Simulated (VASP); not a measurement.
# Zr2Ni: structure and properties in VASP

Aim: relax Zr2Ni, then compute properties on the relaxed cell. The steps: magnetic order: ferromagnetic, magnetic order: antiferromagnetic within the cell, magnetic order: antiferromagnetic, q = (0, 0, 1/2), magnetic order: antiferromagnetic, q = (1/2, 1/2, 1/2), magnetic order: antiferromagnetic, q = (1/2, 0, 0), the orders side by side, relaxing cell and atoms (r2SCAN + rVV10), second relaxation, single point with fields (r2SCAN + rVV10), bands along the symmetry lines (r2SCAN + rVV10), total and projected DOS (r2SCAN + rVV10), zone-centre phonons (r2SCAN + rVV10), volume scan with r2SCAN + rVV10, fit for r2SCAN + rVV10 and a single point (r2SCAN + rVV10), changed input. The start is a cell from a database of measured crystal structures.

Main program and level: VASP 6.6.1; r2SCAN with rVV10, spin-polarised from a ferromagnetic start; plane waves and PAW (Zr_sv, Ni), in the first sound run; inputs show where later runs differ.

## Step 1: The structure

It takes space group I4/mcm (No. 140, tetragonal). Conventional cell: a = 6.477 Å, b = 6.477 Å, c = 5.241 Å, α = 90.00°, β = 90.00°, γ = 90.00°. Nearest to Zr lie 4 Ni at 2.76 Å and 3 Zr at 2.98 to 3.07 Å. Ni has 2 Ni at 2.62 Å and 8 Zr at 2.76 Å nearest. Farther neighbours are not listed.

## Step 2: Magnetic order: ferromagnetic

The properties of a magnet depend on its order, so a few collinear patterns are compared first on the cell as listed, beginning with all moments parallel. r2SCAN adds the kinetic-energy density, costs more than a GGA and is run with LASPH. LUSE_VDW switches on a nonlocal correlation term for dispersion.

The input, INCAR:

```
SYSTEM = Zr2Ni
PREC = Accurate
ENCUT = 400
EDIFF = 1E-06
NELM = 100
ISMEAR = 1
SIGMA = 0.2
LREAL = .FALSE.
ALGO = Normal
METAGGA = R2SCAN
LUSE_VDW = .TRUE.
IVDW_NL = 2
BPARAM = 11.95
CPARAM = 0.0093
LASPH = .TRUE.
NBANDS = 47
ISPIN = 2
MAGMOM = 0 0 0 0 1 1
LMAXMIX = 4
LORBIT = 11
LWAVE = .FALSE.
LCHARG = .FALSE.
KPAR = 8
ISIF = 2
```

The input, POSCAR:

```
Zr2Ni
1.0
   -3.2385000000      3.2385000000      2.6205000000
    3.2385000000     -3.2385000000      2.6205000000
    3.2385000000      3.2385000000     -2.6205000000
Zr Ni
4 2
Direct
    0.6629000000      0.1629000000      0.8258000000
    0.1629000000      0.3371000000      0.5000000000
    0.3371000000      0.8371000000      0.1742000000
    0.8371000000      0.6629000000      0.5000000000
    0.2500000000      0.2500000000      0.0000000000
    0.7500000000      0.7500000000      0.0000000000
```

The input, KPOINTS:

```
Automatic mesh
0
Gamma
6 6 6
0 0 0
```

The projector-augmented-wave data sets are Zr_sv and Ni (PBE family, release 64).

On the command line:

```
> mpirun -np 8 vasp_std
```

Output:

```text
[banner, memory and clock lines left out]
running    8 mpi-ranks, on    1 nodes
 distrk:  each k-point on    1 cores,    8 groups
 distr:  one band on    1 cores,    1 groups

 POSCAR found type information on POSCAR ZrNi
 POSCAR found :  2 types and       6 ions
|                                                                             |
|           W    W    AA    RRRRR   N    N  II  N    N   GGGG   !!!           |
|           W    W   A  A   R    R  NN   N  II  NN   N  G    G  !!!           |
|           W    W  A    A  R    R  N N  N  II  N N  N  G       !!!           |
|           W WW W  AAAAAA  RRRRR   N  N N  II  N  N N  G  GGG   !            |
|           WW  WW  A    A  R   R   N   NN  II  N   NN  G    G                |
|           W    W  A    A  R    R  N    N  II  N    N   GGGG   !!!           |
|                                                                             |
|     For optimal performance we recommend to set                             |
|       NCORE = 2 up to number-of-cores-per-socket                            |
|     NCORE specifies how many cores store one orbital (NPAR=cpu/NCORE).      |
|     This setting can greatly improve the performance of VASP for DFT.       |
|     The default, NCORE=1 might be grossly inefficient on modern             |
|     multi-core architectures or massively parallel machines. Do your        |
|     Unfortunately you need to use the default for GW and RPA                |
|     calculations (for HF NCORE is supported but not extensively tested      |
|     yet).                                                                   |
|                                                                             |

|                                                                             |
|               ----> ADVICE to this user running VASP <----                  |
|                                                                             |
|     You have switched on vdW-DFT.                                           |
|     This routine was written and supplied by Jiri Klimes. We recommend      |
|     that you carefully read and cite the following publications:            |
|       J. Klimes, D.R. Bowler, A. Michelides                                 |
|          J. Phys.: Cond Matt. 22 022201 (2010)                              |
|       J. Klimes, D.R. Bowler, A. Michelides                                 |
|          Phys. Rev. B. 83, 195131 (2011)                                    |
|     and references therein.                                                 |
|                                                                             |

|                                                                             |
|               ----> ADVICE to this user running VASP <----                  |
|                                                                             |
|     You enforced a specific xc type in the INCAR file but a different       |
|     [... a line on the potential file left out ...]
|     I HOPE YOU KNOW WHAT YOU ARE DOING!                                     |
|                                                                             |

 LDA part: xc-table for (None), standard interpolation
 POSCAR, INCAR and KPOINTS ok, starting setup
 FFT: planning ... GRIDC
 FFT: planning ... GRID_SOFT
 FFT: planning ... GRID
 WAVECAR not read
 entering main loop
       N       E                     dE             d eps       ncg     rms          rms(c)
Total rVV10 correction in eV:      1.4611731    70.4878365
Total rVV10 correction in eV:      1.4611731    70.4878365
Total rVV10 correction in eV:      1.4611731    70.4878365
Total rVV10 correction in eV:      1.4611731    70.4878365
Total rVV10 correction in eV:      1.4611731    70.4878365
Total rVV10 correction in eV:      1.4611731    70.4878365
Total rVV10 correction in eV:      1.4611731    70.4878365
Total rVV10 correction in eV:      1.4611731    70.4878365
DAV:   1     0.658128935935E+03    0.65813E+03   -0.28187E+04  5640   0.137E+03
DAV:   2    -0.621474575930E+02   -0.72028E+03   -0.69507E+03  5986   0.431E+02
DAV:   3    -0.138370049468E+03   -0.76223E+02   -0.72105E+02  8423   0.132E+02
DAV:   4    -0.147856468527E+03   -0.94864E+01   -0.92807E+01  9217   0.378E+01
DAV:   5    -0.148385499912E+03   -0.52903E+00   -0.52864E+00  8781   0.872E+00    0.396E+01
Total rVV10 correction in eV:      1.3368391    70.4878387
Total rVV10 correction in eV:      1.3368391    70.4878387
Total rVV10 correction in eV:      1.3368391    70.4878387
Total rVV10 correction in eV:      1.3368391    70.4878387
Total rVV10 correction in eV:      1.3368391    70.4878387
Total rVV10 correction in eV:      1.3368391    70.4878387
Total rVV10 correction in eV:      1.3368391    70.4878387
Total rVV10 correction in eV:      1.3368391    70.4878387
DAV:   6    -0.142242930082E+03    0.61426E+01   -0.18641E+02  6620   0.161E+02    0.520E+01
Total rVV10 correction in eV:      1.3623919    70.4878402
Total rVV10 correction in eV:      1.3623919    70.4878402
Total rVV10 correction in eV:      1.3623919    70.4878402
Total rVV10 correction in eV:      1.3623919    70.4878402
Total rVV10 correction in eV:      1.3623919    70.4878402
Total rVV10 correction in eV:      1.3623919    70.4878402
Total rVV10 correction in eV:      1.3623919    70.4878402
Total rVV10 correction in eV:      1.3623919    70.4878402
DAV:   7    -0.117613456933E+03    0.24629E+02   -0.55487E+01  7225   0.515E+01    0.142E+01
Total rVV10 correction in eV:      1.3643330    70.4878399
Total rVV10 correction in eV:      1.3643330    70.4878399
Total rVV10 correction in eV:      1.3643330    70.4878399
Total rVV10 correction in eV:      1.3643330    70.4878399
Total rVV10 correction in eV:      1.3643330    70.4878399
Total rVV10 correction in eV:      1.3643330    70.4878399
Total rVV10 correction in eV:      1.3643330    70.4878399
Total rVV10 correction in eV:      1.3643330    70.4878399
DAV:   8    -0.115510243330E+03    0.21032E+01   -0.12753E+01  7884   0.353E+01    0.934E+00
Total rVV10 correction in eV:      1.3429808    70.4878393
Total rVV10 correction in eV:      1.3429808    70.4878393
Total rVV10 correction in eV:      1.3429808    70.4878393
Total rVV10 correction in eV:      1.3429808    70.4878393
Total rVV10 correction in eV:      1.3429808    70.4878393
Total rVV10 correction in eV:      1.3429808    70.4878393
Total rVV10 correction in eV:      1.3429808    70.4878393
Total rVV10 correction in eV:      1.3429808    70.4878393
DAV:   9    -0.115479780101E+03    0.30463E-01   -0.42512E+00  8433   0.192E+01    0.422E+00
Total rVV10 correction in eV:      1.3428475    70.4878396
Total rVV10 correction in eV:      1.3428475    70.4878396
Total rVV10 correction in eV:      1.3428475    70.4878396
Total rVV10 correction in eV:      1.3428475    70.4878396
Total rVV10 correction in eV:      1.3428475    70.4878396
Total rVV10 correction in eV:      1.3428475    70.4878396
Total rVV10 correction in eV:      1.3428475    70.4878396
Total rVV10 correction in eV:      1.3428475    70.4878396
DAV:  10    -0.115437930182E+03    0.41850E-01   -0.41279E-01  8150   0.366E+00    0.251E+00
Total rVV10 correction in eV:      1.3424630    70.4878395
Total rVV10 correction in eV:      1.3424630    70.4878395
Total rVV10 correction in eV:      1.3424630    70.4878395
Total rVV10 correction in eV:      1.3424630    70.4878395
Total rVV10 correction in eV:      1.3424630    70.4878395
Total rVV10 correction in eV:      1.3424630    70.4878395
Total rVV10 correction in eV:      1.3424630    70.4878395
Total rVV10 correction in eV:      1.3424630    70.4878395
DAV:  11    -0.115434247948E+03    0.36822E-02   -0.52060E-02  8178   0.167E+00    0.142E+00
Total rVV10 correction in eV:      1.3428934    70.4878395
Total rVV10 correction in eV:      1.3428934    70.4878395
Total rVV10 correction in eV:      1.3428934    70.4878395
Total rVV10 correction in eV:      1.3428934    70.4878395
Total rVV10 correction in eV:      1.3428934    70.4878395
Total rVV10 correction in eV:      1.3428934    70.4878395
Total rVV10 correction in eV:      1.3428934    70.4878395
Total rVV10 correction in eV:      1.3428934    70.4878395
DAV:  12    -0.115437070482E+03   -0.28225E-02   -0.24435E-02  7972   0.138E+00    0.203E-01
Total rVV10 correction in eV:      1.3433425    70.4878395
Total rVV10 correction in eV:      1.3433425    70.4878395
Total rVV10 correction in eV:      1.3433425    70.4878395
Total rVV10 correction in eV:      1.3433425    70.4878395
Total rVV10 correction in eV:      1.3433425    70.4878395
Total rVV10 correction in eV:      1.3433425    70.4878395
Total rVV10 correction in eV:      1.3433425    70.4878395
Total rVV10 correction in eV:      1.3433425    70.4878395
DAV:  13    -0.115438095874E+03   -0.10254E-02   -0.49598E-03  8438   0.437E-01    0.160E-01
Total rVV10 correction in eV:      1.3435242    70.4878395
Total rVV10 correction in eV:      1.3435242    70.4878395
Total rVV10 correction in eV:      1.3435242    70.4878395
Total rVV10 correction in eV:      1.3435242    70.4878395
Total rVV10 correction in eV:      1.3435242    70.4878395
Total rVV10 correction in eV:      1.3435242    70.4878395
Total rVV10 correction in eV:      1.3435242    70.4878395
Total rVV10 correction in eV:      1.3435242    70.4878395
DAV:  14    -0.115438077300E+03    0.18573E-04   -0.56309E-04  8455   0.154E-01    0.827E-02
Total rVV10 correction in eV:      1.3435654    70.4878395
Total rVV10 correction in eV:      1.3435654    70.4878395
Total rVV10 correction in eV:      1.3435654    70.4878395
Total rVV10 correction in eV:      1.3435654    70.4878395
Total rVV10 correction in eV:      1.3435654    70.4878395
Total rVV10 correction in eV:      1.3435654    70.4878395
Total rVV10 correction in eV:      1.3435654    70.4878395
Total rVV10 correction in eV:      1.3435654    70.4878395
DAV:  15    -0.115438063850E+03    0.13450E-04   -0.16393E-04  7912   0.921E-02    0.339E-02
Total rVV10 correction in eV:      1.3435087    70.4878395
Total rVV10 correction in eV:      1.3435087    70.4878395
Total rVV10 correction in eV:      1.3435087    70.4878395
Total rVV10 correction in eV:      1.3435087    70.4878395
Total rVV10 correction in eV:      1.3435087    70.4878395
Total rVV10 correction in eV:      1.3435087    70.4878395
Total rVV10 correction in eV:      1.3435087    70.4878395
Total rVV10 correction in eV:      1.3435087    70.4878395
DAV:  16    -0.115438064896E+03   -0.10465E-05   -0.24931E-05  6982   0.261E-02    0.168E-02
Total rVV10 correction in eV:      1.3435070    70.4878395
Total rVV10 correction in eV:      1.3435070    70.4878395
Total rVV10 correction in eV:      1.3435070    70.4878395
Total rVV10 correction in eV:      1.3435070    70.4878395
Total rVV10 correction in eV:      1.3435070    70.4878395
Total rVV10 correction in eV:      1.3435070    70.4878395
Total rVV10 correction in eV:      1.3435070    70.4878395
Total rVV10 correction in eV:      1.3435070    70.4878395
DAV:  17    -0.115438063658E+03    0.12384E-05   -0.44753E-06  5484   0.173E-02    0.649E-03
Total rVV10 correction in eV:      1.3435122    70.4878395
Total rVV10 correction in eV:      1.3435122    70.4878395
Total rVV10 correction in eV:      1.3435122    70.4878395
Total rVV10 correction in eV:      1.3435122    70.4878395
Total rVV10 correction in eV:      1.3435122    70.4878395
Total rVV10 correction in eV:      1.3435122    70.4878395
Total rVV10 correction in eV:      1.3435122    70.4878395
Total rVV10 correction in eV:      1.3435122    70.4878395
DAV:  18    -0.115438063385E+03    0.27271E-06   -0.17891E-06  4422   0.918E-03
Total rVV10 correction in eV:      1.3435157    70.4878395
Total rVV10 correction in eV:      1.3435157    70.4878395
Total rVV10 correction in eV:      1.3435157    70.4878395
Total rVV10 correction in eV:      1.3435157    70.4878395
Total rVV10 correction in eV:      1.3435157    70.4878395
Total rVV10 correction in eV:      1.3435157    70.4878395
Total rVV10 correction in eV:      1.3435157    70.4878395
Total rVV10 correction in eV:      1.3435157    70.4878395
Total rVV10 correction in eV:      1.3435161    70.4878395
Total rVV10 correction in eV:      1.3435161    70.4878395
Total rVV10 correction in eV:      1.3435161    70.4878395
Total rVV10 correction in eV:      1.3435161    70.4878395
Total rVV10 correction in eV:      1.3435161    70.4878395
Total rVV10 correction in eV:      1.3435161    70.4878395
Total rVV10 correction in eV:      1.3435161    70.4878395
Total rVV10 correction in eV:      1.3435161    70.4878395
   1 F= -.11543806E+03 E0= -.11543705E+03  d E =-.303152E-02  mag=    -0.0001
```

Run time: 2.7 min. Hardware: 8 MPI ranks of Intel Xeon 6975P-C (Granite Rapids), shared host; peak memory 4.5 GiB.

The logs omit lines about the potential files and the build; timing stands in the text.

(Part 1 of 17 ends here.)

[Lines on the potential files, build, host, timing and source positions are cut from VASP's logs without a mark.]

[Logs are printed without paths, hosts, clocks, repeated set-up lines and the standing remarks that a program may print on its own settings, such as how far it seeks lower states.]

[Hosts, paths, dates, database ids (printed as entryN), source tags and the programs' standing remarks are cut or masked in the printed files.]

[A measured line is paired with the nearest computed mode of its activity, which favours agreement.]

[In band tables of VASP the shares of atoms and orbitals are scaled to a sum of 1 inside the atoms' spheres.]
